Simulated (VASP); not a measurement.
# Zn3CdSe4 (P-43m) in VASP: a series of runs, part 2 of 2

VASP 6.6.1.

### Step 3. Relaxation of cell and atoms, r2SCAN

The input, POSCAR:

```
Zn3CdSe4
1.0
    5.7811256000      0.0000000000      0.0000000000
    0.0000000000      5.7811256000      0.0000000000
    0.0000000000      0.0000000000      5.7811256000
Zn Cd Se
3 1 4
Direct
    0.0000000000      0.5000000000      0.5000000000
    0.5000000000      0.5000000000      0.0000000000
    0.5000000000      0.0000000000      0.5000000000
    0.0000000000      0.0000000000      0.0000000000
    0.7384977200      0.7384977200      0.2615022800
    0.7384977200      0.2615022800      0.7384977200
    0.2615022800      0.7384977200      0.7384977200
    0.2615022800      0.2615022800      0.2615022800
```

The input, INCAR.step1:

```
SYSTEM = Zn3CdSe4
PREC = Accurate
ENCUT = 600
ISMEAR = -1
SIGMA = 0.01
LREAL = .FALSE.
LASPH = .TRUE.
NELM = 80
GGA = PE
ALGO = Normal
EDIFF = 1E-4
LWAVE = .TRUE.
LCHARG = .FALSE.
```

The input, INCAR.step2:

```
SYSTEM = Zn3CdSe4
PREC = Accurate
ENCUT = 600
EDIFF = 1E-6
ISMEAR = -1
SIGMA = 0.01
LREAL = .FALSE.
LASPH = .TRUE.
NELM = 80
ALGO = Normal
ISIF = 3
LWAVE = .FALSE.
LCHARG = .FALSE.
METAGGA = R2SCAN
LMIXTAU = .TRUE.
IBRION = 2
NSW = 80
EDIFFG = -0.01
ISTART = 1
```

The input, KPOINTS:

```
regular mesh
0
G
  5 5 5
  0 0 0
```

Potentials or basis: VASP PAW PBE potentials, release 64 (Zn, Cd, Se).

Run with:

```sh
cat potpaw_PBE.64/Zn/POTCAR potpaw_PBE.64/Cd/POTCAR potpaw_PBE.64/Se/POTCAR > POTCAR
cp INCAR.step1 INCAR
mpirun -np 1 vasp_std > vasp.out
cp INCAR.step2 INCAR
mpirun -np 1 vasp_std > vasp.out
```

OUTCAR:

```text
SYSTEM = Zn3CdSe4
   PREC = Accurate
   ENCUT = 600
   EDIFF = 1E-6
   ISMEAR = -1
   LREAL = .FALSE.
   LASPH = .TRUE.
   NELM = 80
   ISIF = 3
   METAGGA = R2SCAN
   IBRION = 2
   NSW = 80
   EDIFFG = -0.01
   ISTART = 1

 ion  position               nearest neighbor table
   1  0.000  0.500  0.500-   5 2.47   6 2.47   7 2.47   8 2.47
   2  0.500  0.500  0.000-   5 2.47   6 2.47   7 2.47   8 2.47
   3  0.500  0.000  0.500-   5 2.47   6 2.47   7 2.47   8 2.47
   4  0.000  0.000  0.000-   5 2.62   6 2.62   7 2.62   8 2.62
   5  0.738  0.738  0.262-   1 2.47   2 2.47   3 2.47   4 2.62
   6  0.738  0.262  0.738-   1 2.47   2 2.47   3 2.47   4 2.62
   7  0.262  0.738  0.738-   1 2.47   2 2.47   3 2.47   4 2.62
   8  0.262  0.262  0.262-   1 2.47   2 2.47   3 2.47   4 2.62

  LATTYP: Found a simple cubic cell.
 ALAT       =     5.7811256000

  Lattice vectors:

 A1 = (   5.7811256000,   0.0000000000,   0.0000000000)
 A2 = (   0.0000000000,   5.7811256000,   0.0000000000)
 A3 = (   0.0000000000,   0.0000000000,   5.7811256000)

Analysis of symmetry for initial positions (statically):
[... 228 lines left out ...]
 Fermi energy:         1.3192357702

 k-point     1 :       0.0000    0.0000    0.0000
  band No.  band energies     occupation
      1     -12.4194      2.00000
      2     -11.4874      2.00000
      3     -11.4874      2.00000
      4     -11.4874      2.00000
      5      -6.8211      2.00000
      6      -6.8211      2.00000
[... 449 lines left out ...]
     42       7.4122      0.00000
     43       7.5753      0.00000

------------------------ aborting loop because EDIFF is reached ----------------------------------------

  FORCE on cell =-STRESS in cart. coord.  units (eV):
  Direction    XX          YY          ZZ          XY          YZ          ZX
  --------------------------------------------------------------------------------------
  -------------------------------------------------------------------------------------
  Total       -0.0493976     -0.0493976     -0.0493976     -0.0000000     -0.0000000      0.0000000
  in kB       -0.4087631     -0.4087631     -0.4087631     -0.0000000     -0.0000000      0.0000000
  external PRESSURE =      -0.4087631 kB  Pullay stress =       0.0000000 kB

 VOLUME and BASIS-vectors are now :
 -----------------------------------------------------------------------------
  energy-cutoff  :      600.00
  volume of cell :      193.62
      direct lattice vectors                 reciprocal lattice vectors
     5.785153086 -0.000000000  0.000000000     0.172856273  0.000000000  0.000000000
    -0.000000000  5.785153086 -0.000000000     0.000000000  0.172856273 -0.000000000
    -0.000000000  0.000000000  5.785153086    -0.000000000  0.000000000  0.172856273

 POSITION                                       TOTAL-FORCE (eV/Angst)
 -----------------------------------------------------------------------------------
     -0.00000      2.89258      2.89258        -0.000000      0.000000      0.000000
      2.89258      2.89258      0.00000        -0.000000      0.000000     -0.000000
      2.89258      5.78515      2.89258         0.000000      0.000000      0.000000
      5.78515      5.78515      0.00000         0.000000      0.000000      0.000000
      4.27189      4.27189      1.51327        -0.003381     -0.003381      0.003381
      4.27189      1.51327      4.27189        -0.003381      0.003381     -0.003381
      1.51327      4.27189      4.27189         0.003381     -0.003381     -0.003381
      1.51327      1.51327      1.51327         0.003381      0.003381      0.003381
 -----------------------------------------------------------------------------------
    total drift:                               -0.000000     -0.000000      0.000000

  FREE ENERGIE OF THE ION-ELECTRON SYSTEM (eV)
  ---------------------------------------------------
  free  energy   TOTEN  =      -110.5347719011 eV

  energy  without entropy=     -110.5347719011  energy(sigma->0) =     -110.53477190

 reached required accuracy - stopping structural energy minimisation
```

It took 11 min on 1 thread of Intel Xeon 6975P-C (Granite Rapids), shared host; peak memory 0.42 GiB.

What came out:

* Free energy: -110.5348 eV
* Relaxed volume: 24.20 Å³/atom
* Relaxed cell: a = 5.785 Å, b = 5.785 Å, c = 5.785 Å, α = 90.00°, β = 90.00°, γ = 90.00°
* Space group after relaxing (to 0.1 Å): P-43m (No. 215)
* Ionic steps: 2
* Pressure after relaxing: 0.0 GPa
* Largest force after relaxing: 0.006 eV/Å
* Band gap on the k mesh: 1.57 eV

Forces on the atoms (eV/Å):
```
Zn   0.000  0.000  0.000
Zn   0.000  0.000  0.000
Zn   0.000  0.000  0.000
Cd   0.000  0.000  0.000
Se  -0.003 -0.003  0.003
Se  -0.003  0.003 -0.003
Se   0.003 -0.003 -0.003
Se   0.003  0.003  0.003
```

Final structure:
```
Zn Cd Se
1.0
     5.78515    0.00000    0.00000
     0.00000    5.78515    0.00000
     0.00000    0.00000    5.78515
Zn Cd Se
3 1 4
Direct
  0.00000 0.50000 0.50000
  0.50000 0.50000 0.00000
  0.50000 0.00000 0.50000
  0.00000 0.00000 0.00000
  0.73842 0.73842 0.26158
  0.73842 0.26158 0.73842
  0.26158 0.73842 0.73842
  0.26158 0.26158 0.26158
```

Levels at points of the mesh, in eV from the valence-band top:
```csv
k point,band 32,band 33,band 34,band 35,band 36,band 37,band 38,band 39,band 40,band 41
"(0.00, 0.00, 0.00)",-2.07,-2.07,0.00,0.00,0.00,1.57,3.42,3.42,3.42,3.67
```

Caveat: the PAW data sets were made with another functional, which shifts forces and pressure a little.
